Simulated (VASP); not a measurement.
# YAu in VASP: a series of runs, part 2 of 2

VASP 6.6.1.

## (4) Single point, PBEsol (strain -0.050 along x and y, -0.025 along z)

File INCAR:

```
PREC = Accurate
ENCUT = 520
EDIFF = 1E-7
ISMEAR = 0
SIGMA = 0.15
LREAL = False
LASPH = True
NELM = 100
ALGO = Fast
ISIF = 2
LWAVE = False
LCHARG = False
GGA = PS
NBANDS = 18
```

File KPOINTS:

```
Automatic mesh
0
Gamma
  14 14 14
```

File POSCAR:

```
YAu
1.0
    3.3810500000      0.0000000000      0.0000000000
    0.0000000000      3.3810500000      0.0000000000
    0.0000000000      0.0000000000      3.4700250000
Y Au
1 1
Direct
    0.5000000000      0.5000000000      0.5000000000
    0.0000000000      0.0000000000      0.0000000000
```

Potentials or basis: VASP PAW PBE potentials, release 64 (Y_sv, Au).

Command:

```bash
$ cat potpaw_PBE.64/Y_sv/POTCAR potpaw_PBE.64/Au/POTCAR > POTCAR
$ mpirun -np 1 vasp_std > vasp.out
```

OUTCAR:

```text
PREC = Accurate
   ENCUT = 520
   EDIFF = 1E-7
   ISMEAR = 0
   LREAL = False
   LASPH = True
   NELM = 100
   ISIF = 2
   GGA = PS

 ion  position               nearest neighbor table
   1  0.500  0.500  0.500-   2 2.95   2 2.95   2 2.95   2 2.95   2 2.95   2 2.95   2 2.95   2 2.95

   2  0.000  0.000  0.000-   1 2.95   1 2.95   1 2.95   1 2.95   1 2.95   1 2.95   1 2.95   1 2.95

  LATTYP: Found a simple tetragonal cell.
 ALAT       =     3.3810500000
 C/A-ratio  =     1.0263157895

  Lattice vectors:

 A1 = (   3.3810500000,   0.0000000000,   0.0000000000)
 A2 = (   0.0000000000,   3.3810500000,   0.0000000000)
 A3 = (   0.0000000000,   0.0000000000,   3.4700250000)

Analysis of symmetry for initial positions (statically):
=====================================================================
 Subroutine PRICEL returns:
 Original cell was already a primitive cell.

 Routine SETGRP: Setting up the symmetry group for a
 simple tetragonal supercell.

 Subroutine GETGRP returns: Found 16 space group operations
 (whereof 16 operations were pure point group operations)
 out of a pool of 16 trial point group operations.
[... 161 lines left out ...]
  free energy    TOTEN  =       -12.28076356 eV

  energy without entropy =      -12.26656953  energy(sigma->0) =      -12.27366654

 E-fermi :   7.4866     XC(G=0): -11.8689

 val. band max:        7.4838355799   @ k =   0.2857   0.0714   0.2143
 cond. band min:       7.4897652273   @ k =   0.3571   0.0000   0.0000
 fundamental gap:      0.0059296474
 Fermi energy:         7.4865917771

 k-point     1 :       0.0000    0.0000    0.0000
  band No.  band energies     occupation
      1     -35.0924      2.00000
      2     -14.9789      2.00000
      3     -14.9286      2.00000
      4     -14.9286      2.00000
      5      -0.7971      2.00000
      6       1.0142      2.00000
[... 481 lines left out ...]
      5       1.1646      2.00000
      6       1.6854      2.00000
[... 10 lines left out ...]
     17      16.3288      0.00000
     18      18.9631      0.00000

 [... further k-points ...]

------------------------ aborting loop because EDIFF is reached ----------------------------------------

  FORCE on cell =-STRESS in cart. coord.  units (eV):
  Direction    XX          YY          ZZ          XY          YZ          ZX
  --------------------------------------------------------------------------------------
  -------------------------------------------------------------------------------------
  Total        3.6935056      3.6935056      3.4868565      0.0000000      0.0000000      0.0000000
  in kB      149.1810138    149.1810138    140.8344381      0.0000000      0.0000000      0.0000000
  external PRESSURE =     146.3988219 kB  Pullay stress =       0.0000000 kB

 VOLUME and BASIS-vectors are now :
 -----------------------------------------------------------------------------
  energy-cutoff  :      520.00
  volume of cell :       39.67
      direct lattice vectors                 reciprocal lattice vectors
     3.381050000  0.000000000  0.000000000     0.295766108  0.000000000  0.000000000
     0.000000000  3.381050000  0.000000000     0.000000000  0.295766108  0.000000000
     0.000000000  0.000000000  3.470025000     0.000000000  0.000000000  0.288182362

 POSITION                                       TOTAL-FORCE (eV/Angst)
 -----------------------------------------------------------------------------------
      1.69053      1.69053      1.73501         0.000000      0.000000      0.000000
      0.00000      0.00000      0.00000         0.000000      0.000000      0.000000
 -----------------------------------------------------------------------------------
    total drift:                                0.000000      0.000000      0.000000

  FREE ENERGIE OF THE ION-ELECTRON SYSTEM (eV)
  ---------------------------------------------------
  free  energy   TOTEN  =       -12.2807635618 eV

  energy  without entropy=      -12.2665695280  energy(sigma->0) =      -12.27366654
```

OSZICAR:

```text
N       E                     dE             d eps       ncg     rms          rms(c)
DAV:   1     0.104365383043E+03    0.10437E+03   -0.11471E+04 10728   0.120E+03
DAV:   2    -0.852401075857E+01   -0.11289E+03   -0.10913E+03 12464   0.269E+02
DAV:   3    -0.130502685813E+02   -0.45263E+01   -0.44758E+01 14376   0.418E+01
[... 12 lines left out ...]
RMM:  16    -0.122807627925E+02   -0.13426E-05   -0.10627E-05 15184   0.139E-02    0.339E-03
RMM:  17    -0.122807632370E+02   -0.44458E-06   -0.42623E-06 12751   0.610E-03    0.579E-03
RMM:  18    -0.122807634126E+02   -0.17553E-06   -0.20672E-06  9690   0.325E-03    0.474E-03
RMM:  19    -0.122807635032E+02   -0.90683E-07   -0.11186E-06  8230   0.211E-03    0.915E-04
RMM:  20    -0.122807635618E+02   -0.58526E-07   -0.67670E-07  6493   0.136E-03
   1 F= -.12280764E+02 E0= -.12273667E+02  d E =-.141940E-01
```

Run time: 4.1 min. Hardware: 1 thread of Oxide Virtual Turin-like, shared host; peak memory 0.33 GiB.

Results:

- Free energy: -12.2808 eV
- Pressure: 14.6 GPa
- Band gap on the k mesh: zero (bands 11 and 12 overlap by 3.11 eV)

Caveat: the cell differs from its parent crystal (strain -0.050 along x and y, -0.025 along z); the cell stands under pressure; the PAW data sets were made with another functional, which shifts forces and pressure a little; spin-orbit coupling is left out, which moves the levels of the heavy elements.

## (5) Single point, PBEsol (strain -0.050 along x and y, +0.000 along z)

File INCAR:

```
SYSTEM = YAu
ALGO = Fast
EDIFF = 1E-7
ENCUT = 520
GGA = PS
ISIF = 2
ISMEAR = 0
LASPH = .TRUE.
LCHARG = .FALSE.
LREAL = .FALSE.
LWAVE = .FALSE.
NBANDS = 18
NELM = 80
PREC = Accurate
SIGMA = 0.15
```

File KPOINTS:

```
k-points
0
G
  14 14 14
  0 0 0
```

POSCAR, as its differences from that of step 4:

```diff
@@ -4,3 +4,3 @@
     0.0000000000      3.3810500000      0.0000000000
-    0.0000000000      0.0000000000      3.4700250000
+    0.0000000000      0.0000000000      3.5590000000
 Y Au
```

Potentials or basis: VASP PAW PBE potentials, release 64 (Y_sv, Au).

Command:

```bash
$ cat potpaw_PBE.64/Y_sv/POTCAR potpaw_PBE.64/Au/POTCAR > POTCAR
$ mpirun -np 1 vasp_std > vasp.out
```

OUTCAR:

```text
SYSTEM = YAu
   EDIFF = 1E-7
   ENCUT = 520
   GGA = PS
   ISIF = 2
   ISMEAR = 0
   LASPH = .TRUE.
   LREAL = .FALSE.
   NELM = 80
   PREC = Accurate

 ion  position               nearest neighbor table
   1  0.500  0.500  0.500-   2 2.98   2 2.98   2 2.98   2 2.98   2 2.98   2 2.98   2 2.98   2 2.98

   2  0.000  0.000  0.000-   1 2.98   1 2.98   1 2.98   1 2.98   1 2.98   1 2.98   1 2.98   1 2.98

  LATTYP: Found a simple tetragonal cell.
 ALAT       =     3.3810500000
 C/A-ratio  =     1.0526315789

  Lattice vectors:

 A1 = (   3.3810500000,   0.0000000000,   0.0000000000)
 A2 = (   0.0000000000,   3.3810500000,   0.0000000000)
 A3 = (   0.0000000000,   0.0000000000,   3.5590000000)

Analysis of symmetry for initial positions (statically):
=====================================================================
 Subroutine PRICEL returns:
 Original cell was already a primitive cell.

 Routine SETGRP: Setting up the symmetry group for a
 simple tetragonal supercell.

 Subroutine GETGRP returns: Found 16 space group operations
 (whereof 16 operations were pure point group operations)
 out of a pool of 16 trial point group operations.

The static configuration has the point symmetry D_4h.

Analysis of symmetry for dynamics (positions and initial velocities):
=====================================================================
 Subroutine PRICEL returns:
 Original cell was already a primitive cell.

 Routine SETGRP: Setting up the symmetry group for a
 simple tetragonal supercell.

 Subroutine GETGRP returns: Found 16 space group operations
 (whereof 16 operations were pure point group operations)
 out of a pool of 16 trial point group operations.

The dynamic configuration has the point symmetry D_4h.

 Subroutine INISYM returns: Found 16 space group operations
 (whereof 16 operations are pure point group operations),
 and found     1 'primitive' translations

----------------------------------------------------------------------------------------

                                     Primitive cell

  volume of cell :      40.6847

  direct lattice vectors                    reciprocal lattice vectors
     3.381050000  0.000000000  0.000000000     0.295766108  0.000000000  0.000000000
     0.000000000  3.381050000  0.000000000     0.000000000  0.295766108  0.000000000
     0.000000000  0.000000000  3.559000000     0.000000000  0.000000000  0.280977803

  length of vectors
     3.381050000  3.381050000  3.559000000     0.295766108  0.295766108  0.280977803

  position of ions in fractional coordinates (direct lattice)
     0.500000000  0.500000000  0.500000000
     0.000000000  0.000000000  0.000000000

  ion indices of the primitive-cell ions
   primitive index   ion index
                 1           1
                 2           2

----------------------------------------------------------------------------------------

 KPOINTS: k-points

Automatic generation of k-mesh.
 Grid dimensions read from file:
 generate k-points for:   14   14   14

 Generating k-lattice:

  Cartesian coordinates                     Fractional coordinates (reciprocal lattice)
     0.021126151  0.000000000  0.000000000     0.071428571  0.000000000  0.000000000
     0.000000000  0.021126151  0.000000000     0.000000000  0.071428571  0.000000000
     0.000000000  0.000000000  0.020069843     0.000000000  0.000000000  0.071428571

  Length of vectors
     0.021126151  0.021126151  0.020069843

  Shift w.r.t. Gamma in fractional coordinates (k-lattice)
     0.000000000  0.000000000  0.000000000

 Subroutine IBZKPT returns following result:
 ===========================================

 Found    288 irreducible k-points:

 Following reciprocal coordinates:
            Coordinates               Weight
  0.000000  0.000000  0.000000      1.000000
  0.071429  0.000000  0.000000      4.000000
  0.142857  0.000000  0.000000      4.000000
  0.214286  0.000000  0.000000      4.000000
  0.285714  0.000000  0.000000      4.000000
  0.357143  0.000000  0.000000      4.000000
[... 16 lines left out ...]
  0.285714  0.214286  0.000000      8.000000
  0.357143  0.214286  0.000000      8.000000
 [... further k-points ...]
   k-points           NKPTS =    288   k-points in BZ     NKDIM =    288   number of bands    NBANDS=     18
   number of dos      NEDOS =    301   number of ions     NIONS =      2
   total plane-waves  NPLWV =  21952
   dimension x,y,z NGX =    28 NGY =   28 NGZ =   28
   dimension x,y,z NGXF=    56 NGYF=   56 NGZF=   56
   ions per type =               1   1
   NGX,Y,Z   is equivalent  to a cutoff of  13.77, 13.77, 13.08 a.u.
   NGXF,Y,Z  is equivalent  to a cutoff of  27.54, 27.54, 26.16 a.u.
 SYSTEM =  YAu
   PREC   = accura    normal or accurate (medium, high low for compatibility)
   ISTART =      0    job   : 0-new  1-cont  2-samecut
   ICHARG =      2    charge: 1-file 2-atom 10-const
   ISPIN  =      1    spin polarized calculation?
   LNONCOLLINEAR =      F non collinear calculations
   LSORBIT =      F    spin-orbit coupling
   LASPH  =      T    aspherical Exc in radial PAW
   ENCUT  =  520.0 eV  38.22 Ry    6.18 a.u.   6.29  6.29  6.62*2*pi/ulx,y,z
   NELM   =     80;   NELMIN=  2; NELMDL= -5     # of ELM steps
   EDIFF  = 0.1E-06   stopping-criterion for ELM
   LREAL  =      F    real-space projection
   EDIFFG = 0.1E-05   stopping-criterion for IOM
   NSW    =      0    number of steps for IOM
   IBRION =     -1    ionic relax: 0-MD 1-quasi-New 2-CG
   NFREE  =      0    steps in history (QN), initial steepest desc. (CG)
   ISIF   =      2    stress and relaxation
   ISYM   =      2    0-nonsym 1-usesym 2-fastsym
   POTIM  = 0.5000    time-step for ionic-motion
   TEBEG  =    0.0;   TEEND  =   0.0 temperature during run
   PSTRESS=    0.0 pullay stress
   NELECT =      22.0000    total number of electrons
   NUPDOWN=      -1.0000    fix difference up-down
   EMIN   =  10.00;   EMAX   =-10.00  energy-range for DOS
   EFERMI =   0.00;   METHOD = LEGACY
   ISMEAR =     0;   SIGMA  =   0.15  broadening in eV -4-tet -1-fermi 0-gaus
   EFERMI_NEDOS =   21; number of points for ismear=-14 and -15
   IALGO  =     68    algorithm
   IMIX   =      4    mixing-type and parameters
     AMIX     =   0.40;   BMIX     =  1.00
     AMIX_MAG =   1.60;   BMIX_MAG =  1.00
  volume/ion in A,a.u.               =      20.34       137.28
  Fermi-wavevector in a.u.,A,eV,Ry     =   1.333743  2.520408 24.202984  1.778869
  Thomas-Fermi vector in A             =   2.462577
   LORBIT       =      0    0 simple, 1 ext, 2 COOP (PROOUT), +10 PAW based schemes
   GGA     = PS    functional components
   LHFCALC =     F    Hartree Fock is set to
   AEXX    =    0.0000 exact exchange contribution
   IVDW    =     0    specifies the selected vdW correction
   LEPSILON=     F    determine dielectric tensor
   LRPA    =     F    only Hartree local field effects (RPA)
 non-spin polarized calculation
 RMM-DIIS sequential band-by-band and
 Gauss-broadening in eV      SIGMA  =   0.15
  energy-cutoff  :      520.00
  volume of cell :       40.68
 maximum number of plane-waves:      1116
 NGX is ok and might be reduce to    28
   NGX = 13   NGY = 13   NGZ = 13

 number of electron      22.0000002 magnetization

 Free energy of the ion-electron system (eV)
  ---------------------------------------------------
  ext. energy  EPLUGINS =         0.00000000
  ---------------------------------------------------
  free energy    TOTEN  =       -12.35512076 eV

  energy without entropy =      -12.34163115  energy(sigma->0) =      -12.34837595

 E-fermi :   7.2201     XC(G=0): -11.7375

 val. band max:        7.2129204990   @ k =   0.4286   0.2143   0.2857
 cond. band min:       7.2204988252   @ k =   0.4286   0.0000   0.5000
 fundamental gap:      0.0075783262
 Fermi energy:         7.2201246315

 k-point     1 :       0.0000    0.0000    0.0000
  band No.  band energies     occupation
      1     -35.4228      2.00000
      2     -15.3366      2.00000
      3     -15.2463      2.00000
      4     -15.2463      2.00000
      5      -0.9324      2.00000
      6       0.9103      2.00000
[... 10 lines left out ...]
     17      13.7867      0.00000
     18      13.7867      0.00000
[... 463 lines left out ...]
 k-point    24 :       0.3571    0.2143    0.0000
  band No.  band energies     occupation
      1     -35.3639      2.00000
      2     -15.7073      2.00000
      3     -15.4310      2.00000
      4     -15.2792      2.00000
      5       1.0656      2.00000
      6       1.5501      2.00000
[... 10 lines left out ...]
     17      15.8352      0.00000
     18      18.5256      0.00000

 [... further k-points ...]

------------------------ aborting loop because EDIFF is reached ----------------------------------------

  FORCE on cell =-STRESS in cart. coord.  units (eV):
  Direction    XX          YY          ZZ          XY          YZ          ZX
  --------------------------------------------------------------------------------------
  -------------------------------------------------------------------------------------
  Total        2.9316976      2.9316976      2.3505459      0.0000000      0.0000000     -0.0000000
  in kB      115.4512346    115.4512346     92.5652856      0.0000000      0.0000000     -0.0000000
  external PRESSURE =     107.8225849 kB  Pullay stress =       0.0000000 kB

 VOLUME and BASIS-vectors are now :
 -----------------------------------------------------------------------------
  energy-cutoff  :      520.00
  volume of cell :       40.68
      direct lattice vectors                 reciprocal lattice vectors
     3.381050000  0.000000000  0.000000000     0.295766108  0.000000000  0.000000000
     0.000000000  3.381050000  0.000000000     0.000000000  0.295766108  0.000000000
     0.000000000  0.000000000  3.559000000     0.000000000  0.000000000  0.280977803

 POSITION                                       TOTAL-FORCE (eV/Angst)
 -----------------------------------------------------------------------------------
      1.69053      1.69053      1.77950         0.000000      0.000000      0.000000
      0.00000      0.00000      0.00000         0.000000      0.000000      0.000000
 -----------------------------------------------------------------------------------
    total drift:                                0.000000      0.000000      0.000000

  FREE ENERGIE OF THE ION-ELECTRON SYSTEM (eV)
  ---------------------------------------------------
  free  energy   TOTEN  =       -12.3551207598 eV

  energy  without entropy=      -12.3416311460  energy(sigma->0) =      -12.34837595
```

stdout:

```text
POSCAR found type information on POSCAR Y Au
 POSCAR found :  2 types and       2 ions
 scaLAPACK will be used
[... 56 lines left out ...]
 num prob  num prob  num prob  num prob  num prob  num prob  num prob  num prob  num prob  num prob  num prob  num prob  num prob  num prob  num prob  num prob  num prob  num prob WARNING in EDDRMM: call to ZHEGV failed, returncode =   6  3     16
 num prob  num prob  num prob  num prob  num prob  num prob  num prob  num prob  num prob  num prob  num prob WARNING in EDDRMM: call to ZHEGV failed, returncode =   6  3     13
 num prob  num prob  num prob  num prob  num prob  num prob  num prob  num prob  num prob  num prob  num prob  num prob  num prob  num prob  num prob  num prob  num prob  num prob  num prob RMM:  22    -0.123551207598E+02   -0.28505E-07   -0.29499E-07  4827   0.716E-04
```

It took 5.5 min on 1 thread of Oxide Virtual Turin-like, shared host; peak memory 0.33 GiB.

Results:

```yaml
Free_energy: -12.3551 eV
Pressure: 10.8 GPa
Band_gap_on_the_k_mesh: zero (bands 11 and 12 overlap by 2.96 eV)
```

Levels at points of the mesh, in eV from the Fermi level:
```tsv
k point	band 7	band 8	band 9	band 10	band 11	band 12	band 13	band 14	band 15	band 16
(0.00, 0.00, 0.00)	-6.29	-4.83	-4.83	-4.65	0.79	1.12	4.98	4.98	5.14	5.40
(0.50, 0.00, 0.00)	-5.04	-4.91	-4.61	-3.56	-2.80	-0.16	0.90	1.59	4.25	6.48
(0.50, 0.50, 0.00)	-5.61	-5.61	-3.83	-2.60	0.50	0.50	2.02	4.09	4.09	6.23
(0.00, 0.00, 0.50)	-4.87	-4.87	-4.50	-3.74	-3.35	-0.36	1.66	1.66	4.53	5.38
(0.50, 0.00, 0.50)	-5.38	-5.34	-4.04	-2.96	0.14	0.36	1.40	4.15	4.46	5.78
(0.50, 0.50, 0.50)	-5.34	-4.01	-3.81	-2.25	-2.06	-2.06	0.22	5.85	6.36	7.88
```

Caveat: the cell differs from its parent crystal (strain -0.050 along x and y, +0.000 along z); the cell stands under pressure; the PAW data sets were made with another functional, which shifts forces and pressure a little; spin-orbit coupling is left out, which moves the levels of the heavy elements.

## (6) Summary

| cell | gap on the mesh (eV) | pressure (GPa) |
| --- | --- | --- |
| a = 3.648 Å, 2 atoms | none | -6.7 |
| a = 3.737 Å, 2 atoms | none | -10.5 |
| a = 3.381, b = 3.381, c = 3.470 Å, 2 atoms | none | 14.6 |
| a = 3.381, b = 3.381, c = 3.559 Å, 2 atoms | none | 10.8 |

Alike in all rows: task single point; level PBEsol; potentials or basis VASP PAW PBE potentials, release 64 (Y_sv, Au); no spin polarisation; k mesh 14 × 14 × 14; cutoff (eV) 520; smearing gaussian 0.15 eV.

Caveats: the PAW data sets were made with another functional, which shifts forces and pressure a little; spin-orbit coupling is left out, which moves the levels of the heavy elements; the cell stands under tension (at least some runs); the cell stands under pressure (at least some runs).

Total energies depend on the potentials used, so only differences within one code and one set of settings carry meaning.

The gap in the log of VASP goes by the Fermi energy; the results here count the filled bands.